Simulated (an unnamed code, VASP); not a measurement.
**Cross-check of Na23S12 between VASP and the unnamed code**

One calculation is typed for both programs; each brings its own data sets and cutoff. How far apart do they land? The structure shown is the end of the VASP relaxation below.

Main program and level: unnamed code; plane waves, with VASP 6.6.1 beside it; single point at PBEsol.

## Step 1: Set-up

The cell holds 35 atoms: 12 S and 23 Na. Its edges and angles: a = 9.159 Å, b = 9.159 Å, c = 13.738 Å, α = 60.0°, β = 60.0°, γ = 60.0°. It derives from Na2S. Nearest the centre at fractional (0.250, 0.250, 0.333): Na25 at 1.38 Å, S5 at 2.38 Å, S8 at 2.38 Å, Na27 at 3.40 Å, Na30 at 3.40 Å, Na28 at 3.41 Å, Na31 at 3.41 Å, Na15 at 3.62 Å. The cell carries charge −1.

## Step 2: VASP: relaxation, PBEsol

This run makes the geometry at which the two programs are then compared.

Lines of VASP's logs that name or quote its potential files are left out.

File INCAR:

```
SYSTEM = Na23S12
PREC = Normal
ENCUT = 280
EDIFF = 1E-05
NELM = 120
ISMEAR = 0
SIGMA = 0.05
LREAL = Auto
ALGO = Fast
GGA = PS
NELECT = 96
NBANDS = 72
LORBIT = 11
LWAVE = .FALSE.
LCHARG = .FALSE.
NCORE = 6
IBRION = 2
NSW = 60
ISIF = 2
EDIFFG = -0.05
POTIM = 0.4
MAXMIX = 40
ISYM = 0
```

File POSCAR:

```
Na23S12
1.0
    0.0000000000      6.4760548766      6.4760548766
    6.4760548766      0.0000000000      6.4760548766
    9.7140823149      9.7140823149      0.0000000000
S Na
12 23
Direct
    0.0012453122     -0.0002248234      0.0008613940
    0.0040995447     -0.0027210062      0.3324643105
    0.0022894243     -0.0011635154      0.6663368285
    0.0004339104      0.5012545033     -0.0002307560
    0.0001411736      0.4983698973      0.3329038077
   -0.0013149686      0.5004117744      0.6676250949
    0.5008228133     -0.0007976678     -0.0010780667
    0.5039783342     -0.0008692675      0.3333454153
    0.5009996474     -0.0015393960      0.6621110087
    0.5013173998      0.4993537555     -0.0004384041
    0.4944295337      0.5044043087      0.3347574750
    0.4988681300      0.5031796086      0.6687527219
    0.3735074184      0.3770097630      0.5809352207
    0.3718814458      0.3760085453      0.9162187486
    0.3735006645      0.8761958484      0.2490544394
    0.3741257201      0.8743106994      0.5839894539
    0.3759546973      0.8750361785      0.9178649958
    0.8766189525      0.3718324504      0.2504270728
    0.8733995181      0.3794246309      0.5821936538
    0.8726180175      0.3764125667      0.9156836476
    0.8738210429      0.8731456655      0.2513476124
    0.8762974071      0.8722611301      0.5828793132
    0.8732631811      0.8716448690      0.9193882954
    0.1260387991      0.1230423487      0.0851621853
    0.1278049560      0.1229777628      0.4163454657
    0.1207954077      0.1246282930      0.7520923084
    0.1256786639      0.6267157687      0.0819629900
    0.1203372150      0.6259717629      0.4164174890
    0.1236963245      0.6243264119      0.7522686625
    0.6264129384      0.1250336347      0.0833087509
    0.6238965737      0.1258105679      0.4179303539
    0.6235542689      0.1194944180      0.7531374544
    0.6230641092      0.6225339857      0.0846918700
    0.6248121544      0.6278513338      0.4154509963
    0.6281092833      0.6256548714      0.7493048417
```

File KPOINTS:

```
Automatic mesh
0
Gamma
2 2 1
0 0 0
```

PAW data sets: S and Na (PBE family, release 64).

The run is started by

```
$ mpirun -np 6 vasp_std
```

Numbers of over 12 decimals in the logs are rounded to 6 here.

The log of the run:

```text
[banner, memory and clock lines left out]
running    6 mpi-ranks, on    1 nodes
[...]
|                                                                             |
|           W    W    AA    RRRRR   N    N  II  N    N   GGGG   !!!           |
|           W    W   A  A   R    R  NN   N  II  NN   N  G    G  !!!           |
|           W    W  A    A  R    R  N N  N  II  N N  N  G       !!!           |
|           W WW W  AAAAAA  RRRRR   N  N N  II  N  N N  G  GGG   !            |
|           WW  WW  A    A  R   R   N   NN  II  N   NN  G    G                |
|           W    W  A    A  R    R  N    N  II  N    N   GGGG   !!!           |
|                                                                             |
|     For optimal performance we recommend to set                             |
|       NCORE = 2 up to number-of-cores-per-socket                            |
|     NCORE specifies how many cores store one orbital (NPAR=cpu/NCORE).      |
|     This setting can greatly improve the performance of VASP for DFT.       |
[...]
RMM:   2    -0.120122711962E+03   -0.13418E+00   -0.17406E+00   576   0.460E+00    0.297E+00
RMM:   3    -0.120190346513E+03   -0.67635E-01   -0.71567E-01   682   0.251E+00    0.107E+00
RMM:   4    -0.120194142951E+03   -0.37964E-02   -0.69401E-02   614   0.726E-01    0.117E+00
[...]
RMM:   8    -0.120181890732E+03   -0.16631E-03   -0.48924E-03   709   0.159E-01    0.893E-01
RMM:   9    -0.120181853516E+03    0.37216E-04   -0.22291E-04   592   0.429E-02    0.868E-01
RMM:  10    -0.120181860767E+03   -0.72512E-05   -0.36951E-05   477   0.161E-02
   5 F= -.12018186E+03 E0= -.12018186E+03  d E =-.378110E+00
[... from here on, the cycles between the ionic steps are left out ...]
   6 F= -.12022830E+03 E0= -.12022830E+03  d E =-.464372E-01
   7 F= -.12029180E+03 E0= -.12029180E+03  d E =-.109943E+00
   8 F= -.12029205E+03 E0= -.12029205E+03  d E =-.110193E+00
   9 F= -.12030724E+03 E0= -.12030724E+03  d E =-.151910E-01
  10 F= -.12031311E+03 E0= -.12031311E+03  d E =-.210544E-01
  11 F= -.12031351E+03 E0= -.12031351E+03  d E =-.214558E-01
  12 F= -.12031938E+03 E0= -.12031938E+03  d E =-.586636E-02
 trial-energy change:   -0.005866  1 .order   -0.005901   -0.007912   -0.003891
 step:   8.0871(harm=  8.0871)  dis= 0.02342  next Energy=  -120.321293 (dE=-0.778E-02)
 reached required accuracy - stopping structural energy minimisation
```

Parts of OUTCAR (step 2):

```text
  Total        3.7854743      3.7904032      3.3648015      0.3480923     -0.0181202     -0.0206268
  in kB        7.4435151      7.4532068      6.6163308      0.6844665     -0.0356305     -0.0405592
  external PRESSURE =       7.1710176 kB  Pullay stress =       0.0000000 kB

 POSITION                                       TOTAL-FORCE (eV/Angst)
 -----------------------------------------------------------------------------------
      6.48696      6.48884     12.94191         0.008875      0.005256      0.004222
      3.22127      3.22344      0.01273        -0.006815     -0.010916      0.017089
      6.47816      6.48047      0.00383         0.009510      0.000657     -0.019464
      3.24534      6.48919      9.69641         0.004119      0.005782     -0.022152
      6.55094      9.66544      9.63685        -0.005240     -0.018088     -0.006687
      9.68418      6.46562      3.25977        -0.000402     -0.003311      0.017494
      6.48662      3.24461      9.69558         0.006988      0.007858     -0.016820
      9.66355      6.54939      9.63878        -0.008791     -0.005234     -0.004791
      6.46738      9.68190      3.26458        -0.006672      0.002147      0.009822
     12.85633     12.85750      6.57219         0.002643     -0.000193     -0.002337
      6.54729      6.54567      6.52720        -0.005502      0.000941      0.022574
      9.73270      9.72799      6.44206        -0.005388      0.003681     -0.012458
      8.09193      8.08811      4.88161         0.007426      0.009998     -0.006933
     11.33525     11.33970      4.85836        -0.003342     -0.013114      0.000800
[...]
-----------------------------------------------------------------------------------
    total drift:                               -0.000772      0.000636      0.030794

  FREE ENERGIE OF THE ION-ELECTRON SYSTEM (eV)
  ---------------------------------------------------
  free  energy   TOTEN  =      -120.3193761376 eV

  energy  without entropy=     -120.3193761376  energy(sigma->0) =     -120.31937614

 reached required accuracy - stopping structural energy minimisation

[... 3 further parts left out ...]
[key lines of the parts left out:]
E-fermi :   0.7991
```

The cell is charged against a uniform background. The data set Na keeps the semicore shell frozen, which is cheaper and a little less accurate.

## Step 3: unnamed code: single point, PBEsol

The unnamed code runs on its default PAW (the set named soft_2) files.

The same cell, functional, mesh and smearing now go to the unnamed code, which takes its cutoff from its data sets.

File input.yaml:

```yaml
crystal:
  lattice:
    - [0.0, 6.47605488, 6.47605488]
    - [6.47605488, 0.0, 6.47605488]
    - [9.71408231, 9.71408231, 0.0]
  atoms:
    - { symbol: S, position: [0.99935698, 0.99906773, 0.00174461] }
    - { symbol: S, position: [0.00114975, 0.00081573, 0.33106492] }
    - { symbol: S, position: [0.00047435, 0.00011782, 0.66680534] }
    - { symbol: S, position: [0.99908565, 0.49818514, 0.00196221] }
    - { symbol: S, position: [0.98449952, 0.50357458, 0.33865916] }
    - { symbol: S, position: [0.0031815, 0.50017566, 0.66347153] }
    - { symbol: S, position: [0.49826352, 0.99887918, 0.00183517] }
    - { symbol: S, position: [0.50374962, 0.98462315, 0.33838305] }
    - { symbol: S, position: [0.50023524, 0.00386525, 0.66319725] }
    - { symbol: S, position: [0.50751255, 0.50733151, 0.98525202] }
    - { symbol: S, position: [0.50382403, 0.50407427, 0.3379506] }
    - { symbol: S, position: [0.49701073, 0.49773921, 0.67009075] }
    - { symbol: Na, position: [0.37660161, 0.37719151, 0.5815491] }
    - { symbol: Na, position: [0.3754455, 0.374758, 0.91704945] }
    - { symbol: Na, position: [0.37728841, 0.87143543, 0.25316499] }
    - { symbol: Na, position: [0.37596216, 0.87365679, 0.58233674] }
    - { symbol: Na, position: [0.37602636, 0.87487356, 0.91505655] }
    - { symbol: Na, position: [0.87119143, 0.37725486, 0.25316381] }
    - { symbol: Na, position: [0.87329401, 0.37526156, 0.58253656] }
    - { symbol: Na, position: [0.87490771, 0.37596827, 0.9150495] }
    - { symbol: Na, position: [0.87134282, 0.87142627, 0.25296964] }
    - { symbol: Na, position: [0.87949556, 0.87974549, 0.57499457] }
    - { symbol: Na, position: [0.87056434, 0.87055918, 0.92504074] }
    - { symbol: Na, position: [0.1238585, 0.1236846, 0.08517496] }
    - { symbol: Na, position: [0.14327902, 0.14362679, 0.40337503] }
    - { symbol: Na, position: [0.12441179, 0.12466804, 0.75030651] }
    - { symbol: Na, position: [0.1426121, 0.60546079, 0.09683659] }
    - { symbol: Na, position: [0.14408939, 0.60747998, 0.40296974] }
    - { symbol: Na, position: [0.1225541, 0.62510128, 0.75135369] }
    - { symbol: Na, position: [0.60621268, 0.14272575, 0.09660778] }
    - { symbol: Na, position: [0.60776253, 0.14370845, 0.40297879] }
    - { symbol: Na, position: [0.62510191, 0.12317433, 0.75114359] }
    - { symbol: Na, position: [0.60533482, 0.60552426, 0.09671121] }
    - { symbol: Na, position: [0.62266344, 0.62291048, 0.420391] }
    - { symbol: Na, position: [0.62815536, 0.62833677, 0.74428949] }
total_charge: -1
hamiltonian:
  xc: pbesol
  pseudopotentials: { kind: paw }
kpoints:
  mp_grid: { grid: [2, 2, 1] }
scf:
  occupations: { method: gaussian, width: 0.05 }
  n_extra_bands: 12
output:
  forces: true
  eigenvalues: true
  write_density: true
  write_potential: true
  elf: true
  volumetric_format: npy
```

The run is started by

```
$ dft run input.yaml --threads 8 --pin off --max-ram 18432MiB --backend cpu --events-out ev --progress --plain --runs-dir out
```

The log of the run:

```text
scf.n_extra_bands = 12 over 140 filled bands (N_el = 280.0): the run solves 152 bands
Engine: dft, aarch64-unknown-linux-gnu
Pseudopotentials: kind: paw
Pseudopotential: S, paw, valence charge 6, recommended cutoff 420 eV (normal), S.paw
Pseudopotential: Na, paw, valence charge 9, recommended cutoff 420 eV (normal), Na.paw
Functional definition: PBEsol
  exchange = pbesol_x
  correlation = pbesol_c
Crystal: 35 atoms, lattice volume = 814.803 Å³
Basis set: ecut = 420 eV, 16025 PW (Γ), exchange–correlation on 128×128×192 points (8 copies of the dense FFT grid, shifted against one another)
Bands: 152, of which v1, the nominal top of the filled ones, is band 140 counted from 1 (139 counted from 0)
Symmetry: 1 space group operations
Space group: P1 (ITA 1), of the structure as read, at distance tolerance 9.3e-5 Å
k-points: 4
Non-local potential: S, projectors of the file, l = 0: 2, l = 1: 2, l = 2: 2
Non-local potential: Na, projectors of the file, l = 0: 3, l = 1: 2, l = 2: 1
PAW form: soft (Blöchl's): semilocal exchange-correlation on the pseudo side does not see the compensation charge
PAW frozen core: S, regenerated for the run's functional, and the local potential with it (the file was generated under x = pbe(κ = 0.804, μ = 0.219515), c = pbe(β = 0.066725))
PAW frozen core: Na, regenerated for the run's functional, and the local potential with it (the file was generated under x = pbe(κ = 0.804, μ = 0.219515), c = pbe(β = 0.066725))
PAW one-centre angular grid: S, 110 points (default); XC on 64 Gauss nodes
PAW one-centre angular grid: Na, 110 points (default); XC on 64 Gauss nodes
Initial density: superposition of atomic densities (neutral atoms scaled as one to the charged cell's electrons: chi_scale 0, normalization atom), corrected by the library's trained network
Initial wavefunctions: pseudopotential atomic-orbital guess
Functional: x = pbesol(κ = 0.804, μ = 0.123457), c = pbesol(β = 0.046)
SCF iter   1: F=—  HF=-44597.451001 eV  |F-HF|=—  |Δ(HF+E_count)|=         —  Δρ=1.02e-2  dr2=5.86e-1  ethr=1.77e-3  ⟨swp⟩=6.0  Hψ=2225  notcnv=0
preconditioner: auto → Resta (q_TF=auto, 2.283 Å⁻¹)  ε∞=3.9  [insulator: Δε(μ)=2.407 eV  Ē_g=7.531 eV  σ=0.050 eV  W_gap=1.00  n_scr=166 (ndim 8)  ℏωp=12.7 eV  f_vac=0.127  D(μ)=0.00/eV (n_scr^D=0)  ε∞_Penn≈3.9]
SCF iter   2: F=—  HF=-44597.173562 eV  |F-HF|=—  |Δ(HF+E_count)|=   2.77e-1  Δρ=3.32e-3  dr2=1.03e-1  ethr=2.09e-4  ⟨swp⟩=2.0  Hψ=1236  notcnv=0  defer=28
SCF iter   3: F=—  HF=-44597.142202 eV  |F-HF|=—  |Δ(HF+E_count)|=   3.14e-2  Δρ=9.24e-4  dr2=1.35e-2  ethr=3.69e-5  ⟨swp⟩=2.0  Hψ=844  notcnv=0  defer=28
SCF iter   4: F=—  HF=-44597.141302 eV  |F-HF|=—  |Δ(HF+E_count)|=   9.00e-4  Δρ=2.03e-4  dr2=7.81e-4  ethr=4.84e-6  ⟨swp⟩=2.0  Hψ=724  notcnv=0  defer=28
SCF iter   5: F=—  HF=-44597.141934 eV  |F-HF|=—  |Δ(HF+E_count)|=   6.32e-4  Δρ=9.79e-5  dr2=9.68e-5  ethr=2.79e-7  ⟨swp⟩=2.0  Hψ=772  notcnv=0  defer=28
SCF iter   6: F=—  HF=-44597.141638 eV  |F-HF|=—  |Δ(HF+E_count)|=   2.96e-4  Δρ=2.44e-5  dr2=6.01e-6  ethr=3.46e-8  ⟨swp⟩=2.0  Hψ=784  notcnv=0  defer=28
SCF iter   7: F=—  HF=-44597.141652 eV  |F-HF|=—  |Δ(HF+E_count)|=   1.43e-5  Δρ=6.85e-6  dr2=2.86e-7  ethr=2.15e-9  ⟨swp⟩=2.0  Hψ=1052  notcnv=0  defer=28
SCF iter   8: F=-44597.141652 eV  HF=-44597.141652 eV  |F-HF|=1.28e-8  |Δ(HF+E_count)|=   3.48e-7  Δρ=1.91e-6  dr2=3.10e-8  ethr=3.57e-11  ⟨swp⟩=13.2  Hψ=4163  notcnv=0
SCF 1 converged in 8 iterations: F = -44597.141652 eV  dr2 = 3.10e-8
  greatest PAW one-centre occupation: 0.999 electrons in one spin orbital (limit 2), on the Na atom at site 33 (counted from 0), in its partial waves of l = 0
SCF converged after 8 iterations
Free energy (F): -44597.141652 eV
Harris-Foulkes:  -44597.141652 eV  (|F-HF|=1.28e-8)
Internal energy: -44597.141652 eV  (E = F + TS)
E sigma→0 (E₀):  -44597.141652 eV
Fermi energy:    3.277875 eV
--- Per-component energies (eV) ---
  E_band       = -5075.935274
  E_kinetic    = 4081.525220
  E_local      = -32777.043062  (includes V_loc(G=0)·N_el)
  E_nonlocal   = 3010.966336
  E_hartree    = 11888.546076
  E_xc         = -2055.962107
  E_vxc        = -2216.100587  (∫ρ·V_xc dr)
  E_paw        = -12838.086027  (= ΣΔE_a)
  E_vpaw       = -952.382019  (= ΣTr[D̂ρ^β])
  E_aug_tail   = -0.000567  (compensation charges beyond the density's cutoff)
  E_ewald      = -15909.088869
  E_core_change = 2.001348  (= ΣΔE_core)
  E_smearing   = -0.000000  (= −TS)
  E_closure    = 0.000000  (closes the sum)
  E_deformation_potential = -9.941793  (in the stress; not in F)
  Σ components = -44597.141652   (vs F -44597.141652, Δ=0.00e0)
--- Forces (eV/Å), atoms counted from 1 ---
  atom   1  S      0.00986650     0.00603438    -0.00562012
  atom   2  S      0.00014029    -0.00701888     0.01150310
  atom   3  S      0.00011984    -0.00791595    -0.02156815
  atom   4  S      0.01673298     0.00664778    -0.02304334
  atom   5  S     -0.01385805    -0.01527565     0.00394098
  atom   6  S     -0.00391658    -0.01013338     0.01316406
  atom   7  S      0.00945108     0.02107365    -0.01681788
  atom   8  S     -0.00463554    -0.01398685     0.00363937
  atom   9  S     -0.00929790     0.00180619     0.00443758
  atom  10  S      0.01551732     0.01161009    -0.01098170
  atom  11  S     -0.02259373    -0.01245579     0.01671159
  atom  12  S     -0.00977750     0.00170687    -0.00914979
  atom  13  Na     0.01091516     0.01305482    -0.01179669
  atom  14  Na    -0.00306190    -0.01269156    -0.00465276
  atom  15  Na    -0.00995475    -0.00544241     0.00453930
  atom  16  Na     0.02041238     0.00171937    -0.02060558
  atom  17  Na    -0.00365730    -0.01946572     0.01064275
  atom  18  Na    -0.00296942    -0.00607405     0.00453279
  atom  19  Na     0.01119647     0.01873453    -0.00901647
  atom  20  Na    -0.01679384     0.00055645     0.01116038
  atom  21  Na    -0.00340614     0.00356750    -0.00052063
  atom  22  Na    -0.01699521    -0.01284489     0.02602510
  atom  23  Na     0.02504771     0.02717763    -0.01771899
  atom  24  Na    -0.00990880    -0.01115476     0.00885825
[...]
atom  28  Na     0.02719392     0.00084857    -0.00744595
  atom  29  Na     0.01975849    -0.01520206     0.00211704
  atom  30  Na    -0.00821267    -0.01337748     0.01482818
  atom  31  Na     0.01024892     0.02173700     0.00140324
  atom  32  Na    -0.01963119     0.02055846    -0.00522662
  atom  33  Na    -0.00838957    -0.00682339     0.01574759
  atom  34  Na     0.01223361     0.01506849    -0.01015099
  atom  35  Na    -0.00480809    -0.00630606     0.03434408
  max |Σ_I F_I| component: 3.16e-6 eV/Å
--- Band table (eV) ---
  k-point 0: bands = [... 136 lower, 1.9179, 2.0052, 2.1232, 2.1305, 4.4253, 5.6827, 6.0695, 6.1133, ... 8 higher]
  k-point 1: bands = [... 136 lower, 1.8913, 1.9122, 1.9815, 2.0824, 5.7575, 5.8620, 6.1887, 6.2195, ... 8 higher]
  k-point 2: bands = [... 136 lower, 1.8918, 1.9133, 1.9814, 2.0823, 5.7579, 5.8612, 6.1884, 6.2197, ... 8 higher]
  k-point 3: bands = [... 136 lower, 1.8291, 1.9281, 1.9606, 2.0797, 5.9670, 6.0134, 6.1131, 6.2010, ... 8 higher]
```

Run time: 11 s. Hardware: 8 threads of Arm Neoverse N1, shared host; peak memory 2.4 GiB.

Reading the cycles: dr2 is the Hartree energy of the density residual (eV), the measure of convergence; HF is the Harris–Foulkes estimate of the energy, which meets the free energy F at convergence.

## Step 4: Side by side

Known differences besides the potentials themselves: the data sets hold 280 valence electrons in the unnamed code (default PAW (the set named soft_2) files) and 96 in VASP; the cutoff is 420 eV in the unnamed code and 280 eV in VASP (PREC = Normal, projectors in real space); the unnamed code makes its cores anew for this functional, VASP keeps those of its PBE data sets; VASP leaves aspherical gradient terms in its spheres out (LASPH is not set), the unnamed code keeps them. Total energies have different zeros and are not compared.

The two programs side by side:

```csv
quantity,unnamed code,VASP,difference
gap on the k mesh (eV),2.295,2.280,+0.014
```

At this near-relaxed geometry the largest component of a force difference is 17 meV/Å. A gap on the mesh is an upper bound, since the band edges may lie between its points. VASP's last cycles still show a density residual of 7e-03, so its state may not be settled.

## Step 5: Summary of results

| Quantity | Value |
| --- | --- |
| difference in gap on the k mesh (single point, PBEsol) | 0.014 eV |

In words: The difference in gap on the k mesh is 0.014 eV (single point, PBEsol), within the 0.08 eV picked in this series as the mark of a large difference. Such differences can come from data sets, numerical settings and the points named under the comparisons, not from the functional's error against experiment.

[Lines on the potential files, build, host, timing and source positions are cut from VASP's logs without a mark.]

[Logs are printed without paths, hosts, clocks, repeated set-up lines and the standing remarks that a program may print on its own settings, such as how far it seeks lower states.]

[Hosts, paths, dates, database ids (printed as entryN), source tags and the programs' standing remarks are cut or masked in the printed files.]
